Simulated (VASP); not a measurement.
# LiHPd (P4/mmm) in VASP: a series of runs

LiHPd is run at these levels: PBEsol; tasks: single point.

Program: VASP 6.6.1. These are calculated values, not measurements. Logs are shortened: lines on timing, memory, paths and dates and some standing lists are left out, and cuts for length are marked.

## Step 1: The cell of the first run

It takes space group P4/mmm (No. 123, tetragonal). The conventional cell has a = 2.664 Å, b = 2.664 Å, c = 3.741 Å, α = 90.00°, β = 90.00°, γ = 90.00°. Within 2.5 Å of Li (site symmetry 4/mmm) lie 2 H at 1.87 Å. H (site symmetry 4/mmm) has 2 Li at 1.87 Å and 4 Pd at 1.88 Å within 2.5 Å. Within 2.5 Å of Pd (site symmetry 4/mmm) lie 4 H at 1.88 Å.

## Step 2: Single point, PBEsol

Contents of INCAR:

```
SYSTEM = LiHPd
  PREC = Accurate
  ENCUT = 520
  EDIFF = 1E-7
  ISMEAR = -1
  SIGMA = 0.1
  LREAL = .False.
  LASPH = .True.
  NELM = 80
  ALGO = Normal
  ISIF = 2
  LWAVE = .False.
  LCHARG = .False.
  GGA = PS
  NBANDS = 14
```

Contents of KPOINTS:

```
Automatic mesh
0
Gamma
  8 8 6
  0 0 0
```

Contents of POSCAR:

```
LiHPd
1.0
    2.6635186752      0.0000000000      0.0000000000
    0.0000000000      2.6635186752      0.0000000000
    0.0000000000      0.0000000000      3.7414424838
Li H Pd
1 1 1
Direct
    0.5000000000      0.5000000000      0.5000000000
    0.5000000000      0.5000000000      0.0000000000
    0.0000000000      0.0000000000      0.0000000000
```

Potentials or basis: VASP PAW PBE potentials, release 64 (Li_sv, H, Pd).

Launch:

```sh
$ cat potpaw_PBE.64/Li_sv/POTCAR potpaw_PBE.64/H/POTCAR potpaw_PBE.64/Pd/POTCAR > POTCAR
$ mpirun -np 1 vasp_std > vasp.out
```

OUTCAR:

```text
SYSTEM = LiHPd
   PREC = Accurate
   ENCUT = 520
   EDIFF = 1E-7
   ISMEAR = -1
   LREAL = .False.
   LASPH = .True.
   NELM = 80
   ISIF = 2
   GGA = PS

 ion  position               nearest neighbor table
   1  0.500  0.500  0.500-   3 2.65   3 2.65   3 2.65   3 2.65   3 2.65   3 2.65   3 2.65   3 2.65

   2  0.500  0.500  0.000-   3 1.88   3 1.88   3 1.88   3 1.88
   3  0.000  0.000  0.000-   2 1.88   2 1.88   2 1.88   2 1.88   1 2.65   1 2.65   1 2.65   1 2.65
                             1 2.65   1 2.65   1 2.65   1 2.65

  LATTYP: Found a simple tetragonal cell.
 ALAT       =     2.6635186752
 C/A-ratio  =     1.4046991743

  Lattice vectors:

 A1 = (   2.6635186752,   0.0000000000,   0.0000000000)
 A2 = (   0.0000000000,   2.6635186752,   0.0000000000)
 A3 = (   0.0000000000,   0.0000000000,   3.7414424838)

Analysis of symmetry for initial positions (statically):
=====================================================================
 Subroutine PRICEL returns:
 Original cell was already a primitive cell.

 Routine SETGRP: Setting up the symmetry group for a
 simple tetragonal supercell.

 Subroutine GETGRP returns: Found 16 space group operations
 (whereof 16 operations were pure point group operations)
 out of a pool of 16 trial point group operations.

The static configuration has the point symmetry D_4h.

Analysis of symmetry for dynamics (positions and initial velocities):
=====================================================================
 Subroutine PRICEL returns:
 Original cell was already a primitive cell.

 Routine SETGRP: Setting up the symmetry group for a
 simple tetragonal supercell.

 Subroutine GETGRP returns: Found 16 space group operations
 (whereof 16 operations were pure point group operations)
 out of a pool of 16 trial point group operations.

The dynamic configuration has the point symmetry D_4h.

 Subroutine INISYM returns: Found 16 space group operations
 (whereof 16 operations are pure point group operations),
 and found     1 'primitive' translations

----------------------------------------------------------------------------------------

                                     Primitive cell

  volume of cell :      26.5430

  direct lattice vectors                    reciprocal lattice vectors
     2.663518675  0.000000000  0.000000000     0.375443210  0.000000000  0.000000000
     0.000000000  2.663518675  0.000000000     0.000000000  0.375443210  0.000000000
     0.000000000  0.000000000  3.741442484     0.000000000  0.000000000  0.267276593

  length of vectors
     2.663518675  2.663518675  3.741442484     0.375443210  0.375443210  0.267276593

  position of ions in fractional coordinates (direct lattice)
     0.500000000  0.500000000  0.500000000
     0.500000000  0.500000000  0.000000000
     0.000000000  0.000000000  0.000000000

  ion indices of the primitive-cell ions
   primitive index   ion index
                 1           1
                 2           2
                 3           3

----------------------------------------------------------------------------------------

 KPOINTS: Automatic mesh

Automatic generation of k-mesh.
 Grid dimensions read from file:
 generate k-points for:    8    8    6

 Generating k-lattice:

  Cartesian coordinates                     Fractional coordinates (reciprocal lattice)
     0.046930401  0.000000000  0.000000000     0.125000000  0.000000000  0.000000000
     0.000000000  0.046930401  0.000000000     0.000000000  0.125000000  0.000000000
     0.000000000  0.000000000  0.044546099     0.000000000  0.000000000  0.166666667

  Length of vectors
     0.046930401  0.046930401  0.044546099

  Shift w.r.t. Gamma in fractional coordinates (k-lattice)
     0.000000000  0.000000000  0.000000000

 Subroutine IBZKPT returns following result:
 ===========================================

 Found     60 irreducible k-points:

 Following reciprocal coordinates:
            Coordinates               Weight
  0.000000  0.000000  0.000000      1.000000
  0.125000  0.000000  0.000000      4.000000
  0.250000  0.000000  0.000000      4.000000
  0.375000  0.000000  0.000000      4.000000
  0.500000  0.000000  0.000000      2.000000
  0.125000  0.125000  0.000000      4.000000
[... 16 lines left out ...]
  0.375000  0.125000  0.166667     16.000000
  0.500000  0.125000  0.166667      8.000000
 [... further k-points ...]
   k-points           NKPTS =     60   k-points in BZ     NKDIM =     60   number of bands    NBANDS=     14
   number of dos      NEDOS =    301   number of ions     NIONS =      3
   total plane-waves  NPLWV =  11200
   dimension x,y,z NGX =    20 NGY =   20 NGZ =   28
   dimension x,y,z NGXF=    40 NGYF=   40 NGZF=   56
   ions per type =               1   1   1
   NGX,Y,Z   is equivalent  to a cutoff of  12.48, 12.48, 12.44 a.u.
   NGXF,Y,Z  is equivalent  to a cutoff of  24.97, 24.97, 24.88 a.u.
 SYSTEM =  LiHPd
   PREC   = accura    normal or accurate (medium, high low for compatibility)
   ISTART =      0    job   : 0-new  1-cont  2-samecut
   ICHARG =      2    charge: 1-file 2-atom 10-const
   ISPIN  =      1    spin polarized calculation?
   LNONCOLLINEAR =      F non collinear calculations
   LSORBIT =      F    spin-orbit coupling
   LASPH  =      T    aspherical Exc in radial PAW
   ENCUT  =  520.0 eV  38.22 Ry    6.18 a.u.   4.95  4.95  6.96*2*pi/ulx,y,z
   NELM   =     80;   NELMIN=  2; NELMDL= -5     # of ELM steps
   EDIFF  = 0.1E-06   stopping-criterion for ELM
   LREAL  =      F    real-space projection
   EDIFFG = 0.1E-05   stopping-criterion for IOM
   NSW    =      0    number of steps for IOM
   IBRION =     -1    ionic relax: 0-MD 1-quasi-New 2-CG
   NFREE  =      0    steps in history (QN), initial steepest desc. (CG)
   ISIF   =      2    stress and relaxation
   ISYM   =      2    0-nonsym 1-usesym 2-fastsym
   POTIM  = 0.5000    time-step for ionic-motion
   TEBEG  =    0.0;   TEEND  =   0.0 temperature during run
   PSTRESS=    0.0 pullay stress
   NELECT =      14.0000    total number of electrons
   NUPDOWN=      -1.0000    fix difference up-down
   EMIN   =  10.00;   EMAX   =-10.00  energy-range for DOS
   EFERMI =   0.00;   METHOD = LEGACY
   ISMEAR =    -1;   SIGMA  =   0.10  broadening in eV -4-tet -1-fermi 0-gaus
   EFERMI_NEDOS =   21; number of points for ismear=-14 and -15
   IALGO  =     38    algorithm
   IMIX   =      4    mixing-type and parameters
     AMIX     =   0.40;   BMIX     =  1.00
     AMIX_MAG =   1.60;   BMIX_MAG =  1.00
  volume/ion in A,a.u.               =       8.85        59.71
  Fermi-wavevector in a.u.,A,eV,Ry     =   1.322718  2.499575 23.804527  1.749583
  Thomas-Fermi vector in A             =   2.452379
   LORBIT       =      0    0 simple, 1 ext, 2 COOP (PROOUT), +10 PAW based schemes
   GGA     = PS    functional components
   LHFCALC =     F    Hartree Fock is set to
   AEXX    =    0.0000 exact exchange contribution
   IVDW    =     0    specifies the selected vdW correction
   LEPSILON=     F    determine dielectric tensor
   LRPA    =     F    only Hartree local field effects (RPA)
 non-spin polarized calculation
  energy-cutoff  :      520.00
  volume of cell :       26.54
 maximum number of plane-waves:       732
 NGX is ok and might be reduce to    20
   NGX =  9   NGY =  9   NGZ = 13

 number of electron      13.9999980 magnetization

 Free energy of the ion-electron system (eV)
  ---------------------------------------------------
  ext. energy  EPLUGINS =         0.00000000
  ---------------------------------------------------
  free energy    TOTEN  =       -12.40024733 eV

  energy without entropy =      -12.38629107  energy(sigma->0) =      -12.39326920

 E-fermi :   7.6443     XC(G=0): -11.6436

 val. band max:        7.6408461393   @ k =   0.3750   0.3750   0.3333
 cond. band min:       7.6748924438   @ k =   0.1250   0.1250   0.3333
 fundamental gap:      0.0340463045
 Fermi energy:         7.6442924589

 k-point     1 :       0.0000    0.0000    0.0000
  band No.  band energies     occupation
      1     -37.4645      2.00000
      2      -2.5825      2.00000
      3       1.9837      2.00000
      4       2.7644      2.00000
      5       5.4706      2.00000
      6       5.4706      2.00000
      7       5.9785      2.00000
      8       8.9366      0.00000
      9      13.9285      0.00000
     10      18.5089      0.00000
     11      18.5089      0.00000
     12      23.9769      0.00000
     13      24.2069      0.00000
     14      27.3684      0.00000

 k-point     2 :       0.1250    0.0000    0.0000
  band No.  band energies     occupation
      1     -37.4598      2.00000
      2      -2.1993      2.00000
      3       2.1946      2.00000
      4       2.8626      2.00000
      5       4.8404      2.00000
      6       5.5046      2.00000
      7       5.6836      2.00000
      8       9.8142      0.00000
      9      13.1359      0.00000
     10      17.3224      0.00000
     11      19.0676      0.00000
     12      22.6458      0.00000
     13      26.2434      0.00000
     14      26.2767      0.00000

 k-point     3 :       0.2500    0.0000    0.0000
  band No.  band energies     occupation
      1     -37.4483      2.00000
      2      -1.1383      2.00000
      3       2.6625      2.00000
      4       3.1140      2.00000
      5       3.8235      2.00000
      6       5.0429      2.00000
      7       5.5878      2.00000
      8      11.2114      0.00000
      9      11.6331      0.00000
     10      16.0001      0.00000
     11      20.5152      0.00000
     12      20.8332      0.00000
     13      22.9078      0.00000
     14      27.7920      0.00000
[... 324 lines left out ...]
 k-point    23 :       0.3750    0.1250    0.1667
  band No.  band energies     occupation
      1     -37.4321      2.00000
      2       0.2181      2.00000
      3       2.9327      2.00000
      4       3.0570      2.00000
      5       3.8318      2.00000
      6       4.9893      2.00000
      7       5.2490      2.00000
      8       9.6248      0.00000
      9      13.5712      0.00000
     10      15.2542      0.00000
     11      18.1395      0.00000
     12      21.3713      0.00000
     13      23.5079      0.00000
     14      24.2135      0.00000

 k-point    24 :       0.5000    0.1250    0.1667
  band No.  band energies     occupation
      1     -37.4274      2.00000
      2       0.8575      2.00000
      3       2.6200      2.00000
      4       2.8432      2.00000
      5       3.9135      2.00000
      6       5.3085      2.00000
      7       5.3802      2.00000
      8       8.9834      0.00000
      9      14.5435      0.00000
     10      14.6433      0.00000
     11      17.3893      0.00000
     12      22.2152      0.00000
     13      23.0260      0.00000
     14      23.8205      0.00000

 [... further k-points ...]
[... 5 lines left out ...]
  --------------------------------------------------------------------------------------
  -------------------------------------------------------------------------------------
  Total        2.9399153      2.9399153      1.4339126      0.0000000      0.0000000      0.0000000
  in kB      177.4576942    177.4576942     86.5531129      0.0000000      0.0000000      0.0000000
  external PRESSURE =     147.1561671 kB  Pullay stress =       0.0000000 kB

 VOLUME and BASIS-vectors are now :
 -----------------------------------------------------------------------------
  energy-cutoff  :      520.00
  volume of cell :       26.54
      direct lattice vectors                 reciprocal lattice vectors
     2.663518675  0.000000000  0.000000000     0.375443210  0.000000000  0.000000000
     0.000000000  2.663518675  0.000000000     0.000000000  0.375443210  0.000000000
     0.000000000  0.000000000  3.741442484     0.000000000  0.000000000  0.267276593

 POSITION                                       TOTAL-FORCE (eV/Angst)
 -----------------------------------------------------------------------------------
      1.33176      1.33176      1.87072         0.000000      0.000000      0.000000
      1.33176      1.33176      0.00000         0.000000      0.000000      0.000000
      0.00000      0.00000      0.00000         0.000000      0.000000      0.000000
 -----------------------------------------------------------------------------------
    total drift:                               -0.000000      0.000000      0.000000

  FREE ENERGIE OF THE ION-ELECTRON SYSTEM (eV)
  ---------------------------------------------------
  free  energy   TOTEN  =       -12.4002473291 eV

  energy  without entropy=      -12.3862910683  energy(sigma->0) =      -12.39326920
```

It took 30 s on 1 thread of Intel Xeon 8259CL, shared host; peak memory 0.15 GiB.

Results:

```yaml
Free_energy: -12.4002 eV
Band_gap_on_the_k_mesh: zero (bands 7 and 8 overlap by 6.30 eV)
```

Caveat: the cutoff is under 1.25 times the usual one of these potentials, so pressure, stress and relaxed cells hold a basis-set (Pulay) error; the PAW data sets were made with another functional, which shifts forces and pressure a little.

[end of part 1 of 2]
